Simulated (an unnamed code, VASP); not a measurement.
**Cross-check of MgAu between VASP and the unnamed code**

Aim: how closely do two programs agree when they are given the same cell, functional and k mesh?

Main program and level: unnamed code; plane waves, with VASP 6.6.1 beside it; relaxation of cell and atoms at r2SCAN.

## Step 1: The structure

It takes space group Pm-3m (No. 221, cubic). Conventional cell: a = 3.270 Å, b = 3.270 Å, c = 3.270 Å, α = 90.00°, β = 90.00°, γ = 90.00°. Nearest to Mg lie 8 Au at 2.83 Å. Nearest to Au lie 8 Mg at 2.83 Å. Farther neighbours are not listed.

## Step 2: VASP: relaxation of cell and atoms, r2SCAN

The relaxed volume is the usual yardstick between codes: its relative difference is about their pressure difference at one cell divided by the bulk modulus.

Lines of VASP's logs that name or quote its potential files are left out.

INCAR

```
SYSTEM = MgAu
PREC = Accurate
ENCUT = 520
EDIFF = 1E-06
NELM = 100
ISMEAR = -1
SIGMA = 0.05
LREAL = .FALSE.
ALGO = Normal
METAGGA = R2SCAN
LASPH = .TRUE.
NBANDS = 12
LORBIT = 11
LWAVE = .FALSE.
LCHARG = .FALSE.
KPAR = 2
IBRION = 2
NSW = 60
ISIF = 3
EDIFFG = -0.01
```

POSCAR

```
MgAu
1.0
    3.2700000000      0.0000000000      0.0000000000
    0.0000000000      3.2700000000      0.0000000000
    0.0000000000      0.0000000000      3.2700000000
Mg Au
1 1
Direct
    0.5000000000      0.5000000000      0.5000000000
    0.0000000000      0.0000000000      0.0000000000
```

KPOINTS

```
Automatic mesh
0
Gamma
6 6 6
0 0 0
```

PAW data sets: Mg and Au (PBE family, release 64).

Started as:

```sh
> mpirun -np 2 vasp_std
```

Numbers of over 12 decimals in the logs are rounded to 6 here.

What it wrote:

```text
[banner, memory and clock lines left out]
running    2 mpi-ranks, on    1 nodes
 distrk:  each k-point on    1 cores,    2 groups
 distr:  one band on    1 cores,    1 groups

 POSCAR found type information on POSCAR MgAu
 POSCAR found :  2 types and       2 ions
|                                                                             |
|               ----> ADVICE to this user running VASP <----                  |
|                                                                             |
|     You enforced a specific xc type in the INCAR file but a different       |
|     [... a line on the potential file left out ...]
|     I HOPE YOU KNOW WHAT YOU ARE DOING!                                     |
|                                                                             |

 LDA part: xc-table for (None), standard interpolation
 POSCAR, INCAR and KPOINTS ok, starting setup
 FFT: planning ... GRIDC
 FFT: planning ... GRID_SOFT
 FFT: planning ... GRID
 WAVECAR not read
 entering main loop
       N       E                     dE             d eps       ncg     rms          rms(c)
DAV:   1     0.393031026563E+01    0.39303E+01   -0.59436E+03   496   0.929E+02
DAV:   2    -0.593469754481E+02   -0.63277E+02   -0.59602E+02   524   0.191E+02
DAV:   3    -0.603495353612E+02   -0.10026E+01   -0.99994E+00   584   0.239E+01
DAV:   4    -0.603542563351E+02   -0.47210E-02   -0.47206E-02   544   0.195E+00
DAV:   5    -0.603543136561E+02   -0.57321E-04   -0.57321E-04   584   0.222E-01    0.591E+00
DAV:   6    -0.559728404379E+02    0.43815E+01   -0.53506E+00   504   0.217E+01    0.392E+00
DAV:   7    -0.559547078312E+02    0.18133E-01   -0.15542E-01   492   0.358E+00    0.200E+00
DAV:   8    -0.559518931303E+02    0.28147E-02   -0.29932E-02   524   0.130E+00    0.258E-01
DAV:   9    -0.559506504750E+02    0.12427E-02   -0.90408E-03   532   0.920E-01    0.578E-02
DAV:  10    -0.559507235948E+02   -0.73120E-04   -0.14344E-04   528   0.112E-01    0.499E-02
DAV:  11    -0.559506960590E+02    0.27536E-04   -0.12197E-04   552   0.937E-02    0.397E-03
DAV:  12    -0.559506964589E+02   -0.39993E-06   -0.16908E-06   512   0.123E-02
   1 F= -.55950696E+02 E0= -.55947773E+02  d E =-.559507E+02
 curvature:   0.00 expect dE= 0.000E+00 dE for cont linesearch  0.000E+00
 trial: gam= 0.00000 g(F)=  0.000E+00 g(S)=  0.161E-04 ort = 0.000E+00 (trialstep = 0.100E+01)
 search vector abs. value=  0.161E-04
 reached required accuracy - stopping structural energy minimisation
```

OUTCAR, selected parts (step 2):

```text
ion  position               nearest neighbor table
   1  0.500  0.500  0.500-   2 2.83   2 2.83   2 2.83   2 2.83   2 2.83   2 2.83   2 2.83   2 2.83

  LATTYP: Found a simple cubic cell.
 ALAT       =     3.2700000000

 Subroutine GETGRP returns: Found 48 space group operations
 (whereof 48 operations were pure point group operations)

The static configuration has the point symmetry O_h .

 Found     20 irreducible k-points:

   k-points           NKPTS =     20   k-points in BZ     NKDIM =     20   number of bands    NBANDS=     12

   dimension x,y,z NGX =    24 NGY =   24 NGZ =   24
   dimension x,y,z NGXF=    48 NGYF=   48 NGZF=   48

   ENCUT  =  520.0 eV  38.22 Ry    6.18 a.u.   6.08  6.08  6.08*2*pi/ulx,y,z

   NELECT =      13.0000    total number of electrons

 k-points in reciprocal lattice and weights: Automatic mesh
   0.00000000  0.00000000  0.00000000       0.005
   0.16666667  0.00000000  0.00000000       0.028
   0.33333333  0.00000000  0.00000000       0.028
   0.50000000  0.00000000  0.00000000       0.014
   0.16666667  0.16666667  0.00000000       0.056
   0.33333333  0.16666667  0.00000000       0.111
   0.50000000  0.16666667  0.00000000       0.056
   0.33333333  0.33333333  0.00000000       0.056
   0.50000000  0.33333333  0.00000000       0.056
[...]
0.50000000  0.50000000  0.33333333       0.028
   0.50000000  0.50000000  0.50000000       0.005

 average (electrostatic) potential at core
       1 -38.2777       2 -72.9171

 E-fermi :   6.7519

 k-point     1 :       0.0000    0.0000    0.0000
  band No.  band energies     occupation
    ...
      2       0.6126      2.00000
      3       0.6126      2.00000
      4       2.4248      2.00000
      5       2.4248      2.00000
      6       2.4248      2.00000
      7      12.4242      0.00000
      8      12.4242      0.00000
      9      12.4242      0.00000
     10      16.0466      0.00000
     11      16.0466      0.00000
    ...

 k-point     2 :       0.1667    0.0000    0.0000
  band No.  band energies     occupation
    ...
      2       0.6842      2.00000
      3       0.8256      2.00000
      4       2.2275      2.00000
      5       2.2275      2.00000
      6       2.4471      2.00000
      7       9.6482      0.00000
      8      13.0313      0.00000
      9      13.0313      0.00000
     10      15.6841      0.00000
     11      17.0588      0.00000
    ...

 k-point     3 :       0.3333    0.0000    0.0000
  band No.  band energies     occupation
    ...
      3       1.4434      2.00000
      4       1.8687      2.00000
      5       1.8687      2.00000
      6       2.4921      2.00000
      7       6.1303      1.99999
      8      14.5066      0.00000
      9      14.5066      0.00000
     10      14.9725      0.00000
     11      17.9057      0.00000
     12      20.7361      0.00000

  Total        0.0149330      0.0149330      0.0149330      0.0000000      0.0000000      0.0000000
  in kB        0.6842509      0.6842509      0.6842509      0.0000000      0.0000000      0.0000000
  external PRESSURE =       0.6842509 kB  Pullay stress =       0.0000000 kB

  energy-cutoff  :      520.00
  volume of cell :       34.97
      direct lattice vectors                 reciprocal lattice vectors
     3.270000000  0.000000000  0.000000000     0.305810398  0.000000000  0.000000000
     0.000000000  3.270000000  0.000000000     0.000000000  0.305810398  0.000000000
     0.000000000  0.000000000  3.270000000     0.000000000  0.000000000  0.305810398

 POSITION                                       TOTAL-FORCE (eV/Angst)
 -----------------------------------------------------------------------------------
      1.63500      1.63500      1.63500         0.000000      0.000000      0.000000
      0.00000      0.00000      0.00000         0.000000      0.000000      0.000000
 -----------------------------------------------------------------------------------
    total drift:                                0.000000      0.000000      0.000000

  FREE ENERGIE OF THE ION-ELECTRON SYSTEM (eV)
  ---------------------------------------------------
  free  energy   TOTEN  =       -55.9506964589 eV

  energy  without entropy=      -55.9448490286  energy(sigma->0) =      -55.94777274

 reached required accuracy - stopping structural energy minimisation

 total charge
# of ion       s       p       d       tot
------------------------------------------
    1        0.168   0.147   0.029   0.344
    2        0.714   0.352   8.688   9.754
--------------------------------------------------
tot          0.882   0.499   8.717  10.098

[... 3 further parts left out ...]
```

CONTCAR:

```
MgAu
   1.00000000000000
     3.2700000000000000    0.0000000000000000    0.0000000000000000
     0.0000000000000000    3.2700000000000000    0.0000000000000000
     0.0000000000000000    0.0000000000000000    3.2700000000000000
  Mg              Au
     1     1
Direct
     0.5000000000000000    0.5000000000000000    0.5000000000000000
     0.0000000000000000    0.0000000000000000    0.0000000000000000
```

## Step 3: unnamed code: relaxation of cell and atoms, r2SCAN

The unnamed code runs on its default PAW (the set named soft_2) files.

The same cell, functional, mesh and smearing now go to the unnamed code, which takes its cutoff from its data sets.

input.yaml

```yaml
crystal:
  lattice:
    - [3.27, 0.0, 0.0]
    - [0.0, 3.27, 0.0]
    - [0.0, 0.0, 3.27]
  atoms:
    - { symbol: Mg, position: [0.5, 0.5, 0.5] }
    - { symbol: Au, position: [0.0, 0.0, 0.0] }
hamiltonian:
  xc: r2scan
  pseudopotentials: { kind: paw }
kpoints:
  mp_grid: { grid: [6, 6, 6] }
scf:
  occupations: { method: fermi_dirac, width: 0.05 }
relax:
  f_tol: 0.01
  max_steps: 60
  cell: { stress_tol: 0.05 }
output:
  forces: true
  stress: true
```

Started as:

```sh
> dft run input.yaml --threads 4 --pin off --max-ram 9216MiB --backend cpu --events-out ev --progress --plain --runs-dir out
```

What it wrote:

```text
Engine: dft, x86_64-unknown-linux-gnu
Pseudopotentials: kind: paw
Pseudopotential: Mg, paw, valence charge 10, recommended cutoff 500 eV (meta_gga), Mg.paw
Pseudopotential: Au, paw, valence charge 19, recommended cutoff 500 eV (meta_gga), Au.paw
Functional definition: r2SCAN
  parameter k0 = 0.174
  parameter k1 = 0.065
  parameter a1 = 4.9479
  exchange = r2scan_x(k0 = k0, k1 = k1, a1 = a1)
  correlation = r2scan_c
Crystal: 2 atoms, lattice volume = 34.966 Å³
Basis set: ecut = 500 eV, 895 PW (Γ), exchange–correlation on 96×96×96 points (64 copies of the dense FFT grid, shifted against one another)
Bands: 19, of which v1, the nominal top of the filled ones, is band 15 counted from 1 (14 counted from 0)
Symmetry: 48 space group operations
Space group: Pm-3m (ITA 221), of the structure as read, at distance tolerance 3.3e-5 Å
k-points: 20 of 216
Non-local potential: Mg, projectors of the file, l = 0: 3, l = 1: 2, l = 2: 1
Non-local potential: Au, projectors of the file, l = 0: 3, l = 1: 2, l = 2: 2, l = 3: 1
PAW form: soft (Blöchl's): semilocal exchange-correlation on the pseudo side does not see the compensation charge
PAW frozen core: Mg, regenerated for the run's functional (the file was generated under x = pbe(κ = 0.804, μ = 0.219515), c = pbe(β = 0.066725))
PAW frozen core: Au, regenerated for the run's functional (the file was generated under x = pbe(κ = 0.804, μ = 0.219515), c = pbe(β = 0.066725))
PAW one-centre angular grid: Mg, 302 points (default); XC on 224 Gauss nodes
PAW one-centre angular grid: Au, 590 points (default); XC on 160 Gauss nodes
Initial density: superposition of atomic densities (neutral atoms: chi_scale 0, normalization atom), corrected by the library's trained network
Initial wavefunctions: pseudopotential atomic-orbital guess
Functional: x = r2scan, c = r2scan; τ floored in thin density (d = 2e-4 eV/Å³)
SCF iter   1: F=—  HF=-15091.074873 eV  |F-HF|=—  |Δ(HF+E_count)|=         —  Δρ=1.07e-2  dr2=4.73e-2  dr2_τ=1.29e-2  ethr=1.77e-3  ⟨swp⟩=5.2  Hψ=1652  notcnv=0
preconditioner: auto → none  [insulator: Δε(μ)=0.232 eV  Ē_g=11.645 eV  σ=0.050 eV  W_gap=0.64  n_scr=6 (ndim 8)  ℏωp=22.6 eV  f_vac=0.000  D(μ)=0.63/eV (n_scr^D=0)  ε∞_Penn≈4.8]
SCF iter   2: F=—  HF=-15091.093559 eV  |F-HF|=—  |Δ(HF+E_count)|=   1.87e-2  Δρ=6.19e-3  dr2=1.12e-2  dr2_τ=3.60e-3  ethr=1.63e-4  ⟨swp⟩=2.6  Hψ=835  notcnv=0  defer=7
SCF iter   3: F=—  HF=-15091.091243 eV  |F-HF|=—  |Δ(HF+E_count)|=   2.32e-3  Δρ=1.87e-3  dr2=8.96e-4  dr2_τ=4.39e-5  ethr=3.88e-5  ⟨swp⟩=2.0  Hψ=572  notcnv=0  defer=7
SCF iter   4: F=—  HF=-15091.091369 eV  |F-HF|=—  |Δ(HF+E_count)|=   1.26e-4  Δρ=3.76e-4  dr2=4.21e-5  dr2_τ=6.26e-6  ethr=3.09e-6  ⟨swp⟩=2.4  Hψ=573  notcnv=0  defer=7
SCF iter   5: F=—  HF=-15091.091358 eV  |F-HF|=—  |Δ(HF+E_count)|=   1.09e-5  Δρ=1.07e-4  dr2=3.08e-6  dr2_τ=1.95e-7  ethr=1.45e-7  ⟨swp⟩=2.1  Hψ=509  notcnv=0  defer=7
SCF iter   6: F=-15091.091360 eV  HF=-15091.091360 eV  |F-HF|=1.29e-8  |Δ(HF+E_count)|=   1.47e-6  Δρ=1.10e-5  dr2=4.64e-8  dr2_τ=4.12e-9  ethr=3.45e-10  ⟨swp⟩=3.1  Hψ=1612  notcnv=0
SCF 1 converged in 6 iterations: F = -15091.091360 eV  dr2 = 4.64e-8
  greatest PAW one-centre occupation: 1.003 electrons in one spin orbital (limit 2), on the Au atom at site 1 (counted from 0), in its partial waves of l = 0
relax step   1: F+E_penalty+E_count = -15091.09135991 eV  Δ(F+E_penalty+E_count) = +0.000e0 eV  max|allowed force component| = 3.550e-29 eV/Å  Δτ_max = 0.0000 Å  P = +0.497 GPa  Ω = 34.966 Å³  (6 SCF iters, dr2 threshold 1.00e-7 eV, accepted)
[...]
relax step   2: F+E_penalty+E_count = -15091.09137967 eV  Δ(F+E_penalty+E_count) = -1.975e-5 eV  max|allowed force component| = 1.762e-29 eV/Å  Δτ_max = 0.0000 Å  P = -0.369 GPa  Ω = 35.298 Å³  energy of the carried Pulay correction = -1.038e-4 eV  (5 SCF iters, dr2 threshold 2.00e-7 eV, accepted)
[...]
relax step   3: F+E_penalty+E_count = -15091.09159040 eV  Δ(F+E_penalty+E_count) = -2.107e-4 eV  max|allowed force component| = 3.254e-30 eV/Å  Δτ_max = 0.0000 Å  P = -0.004 GPa  Ω = 35.155 Å³  energy of the carried Pulay correction = -5.945e-5 eV  (5 SCF iters, dr2 threshold 2.00e-7 eV, accepted)
[...]
relax step   4: F+E_penalty+E_count = -15091.09164145 eV  Δ(F+E_penalty+E_count) = -5.105e-5 eV  max|allowed force component| = 4.602e-30 eV/Å  Δτ_max = 0.0000 Å  P = -0.003 GPa  Ω = 35.155 Å³  stress off target by 3.44e-3 GPa  SCF on the basis re-selected at this cell (its energy is not comparable with the rows above)  (4 SCF iters)
basis re-selected at this cell: Δ(F+E_penalty+E_count) = -5.105e-5 eV, ΔP = +0.000 GPa vs the last step (what re-selecting the basis moved, of the pressure what is left beyond the Pulay correction that the steps carried, after the strain that the cell walked since its last selection, with what the two solves' SCF thresholds leave and, on support functions, any second-order correction that the steps lacked; it is no m [...]
SCF converged after 4 iterations
Free energy (F): -15091.091641 eV
Harris-Foulkes:  -15091.091641 eV  (|F-HF|=2.18e-11)
Internal energy: -15091.085811 eV  (E = F + TS)
E sigma→0 (E₀):  -15091.088726 eV
Entropy (-TS):   -0.005831 eV (-2.915 meV/atom)
Fermi energy:    14.068930 eV
--- Per-component energies (eV) ---
  E_band       = -649.234964
  E_kinetic    = 681.568043
  E_local      = -3490.262343  (includes V_loc(G=0)·N_el)
  E_nonlocal   = 168.479676
  E_hartree    = 1366.505931
  E_xc         = -246.606908
  E_vxc        = -349.535184  (∫ρ·V_xc dr)
  E_paw        = -10026.087194  (= ΣΔE_a)
  E_vpaw       = -417.087457  (= ΣTr[D̂ρ^β])
  E_aug_tail   = 0.000722  (compensation charges beyond the density's cutoff)
  E_vtau       = 24.589804  (kinetic-family band-sum trace: ∫τ·v_τ [+ j·A + Jᵃ·Aᵃ] dr)
  E_ewald      = -3544.481206
  E_core_change = -0.202532  (= ΣΔE_core)
  E_smearing   = -0.005831  (= −TS)
  E_closure    = -0.000000  (closes the sum)
  Σ components = -15091.091641   (vs F -15091.091641, Δ=0.00e0)
--- Forces (eV/Å), atoms counted from 1 ---
  atom   1  Mg     0.00000000    -0.00000000    -0.00000000
  atom   2  Au    -0.00000000     0.00000000    -0.00000000
  max |Σ_I F_I| component: 9.73e-30 eV/Å
--- Stress (GPa, compression-positive) ---
       -0.003443      -0.000000      -0.000000
       -0.000000      -0.003443       0.000000
       -0.000000       0.000000      -0.003443
  P = ⅓ Tr σ = -0.0034 GPa (-0.034 kbar)
--- Relaxed structure (3 steps of the walk, 3 accepted, 1 SCFs on fresh bases) ---
  F+E_penalty+E_count = -15091.09164145 eV   max|allowed force component| = 4.602e-30 eV/Å   (the final SCF, on the basis selected at the relaxed cell)
  cell:  # Å, volume = 35.1554 Å³
    - [3.275901, 0, 0]
    - [0, 3.275901, 0.0]
    - [0, 0.0, 3.275901]
  atoms:
    - { symbol: Mg, position: [0.5, 0.5, 0.5] }
    - { symbol: Au, position: [0, 0, 0] }
```

The job ended after 2.1 s (4 threads of AMD EPYC 7B13 (Zen 3), shared host; peak memory 0.4 GiB; 6.1 s of CPU time).

## Step 4: Differences

Known differences besides the PAW data sets themselves: VASP keeps PBE cores, the unnamed code makes them for the functional; both relaxations stop at a tolerance, which leaves soft axes loose, and VASP keeps its plane-wave basis; the data sets hold 29 valence electrons in the unnamed code (default PAW (the set named soft_2) files) and 13 in VASP; the cutoff is 500 eV in the unnamed code and 520 eV in VASP; the unnamed code adds a Pulay correction to the stress that steers its cell, VASP none. Total energies have different zeros and are not compared.

Compared:

```tsv
quantity	unnamed code	VASP	difference
volume (Å³)	35.16	34.97	+0.54 %
edge a after relaxation, in the typed setting (Å)	3.276	3.270	+0.18 %
```

The walks stopped with 0.00 GPa left in the unnamed code and 0.07 GPa in VASP; each walk ends within a tolerance, so the volume difference is uncertain by about these residues over the bulk modulus, most in soft cells.

## Step 5: Summary of results

| Item | Value |
| --- | --- |
| difference in volume (relaxation of cell and atoms, r2SCAN) | 0.54 % |

What this shows: The difference in volume is 0.54 % (relaxation of cell and atoms, r2SCAN), within the 1.2 % picked in this series as the mark of a large difference, as far as the stopping tolerances let one tell. How closely two codes agree says nothing of how well the functional describes the real material.

[Lines on the potential files, build, host, timing and source positions are cut from VASP's logs without a mark.]

[Logs are printed without paths, hosts, clocks, repeated set-up lines and the standing remarks that a program may print on its own settings, such as how far it seeks lower states.]

[Hosts, paths, dates, database ids (printed as entryN), source tags and the programs' standing remarks are cut or masked in the printed files.]
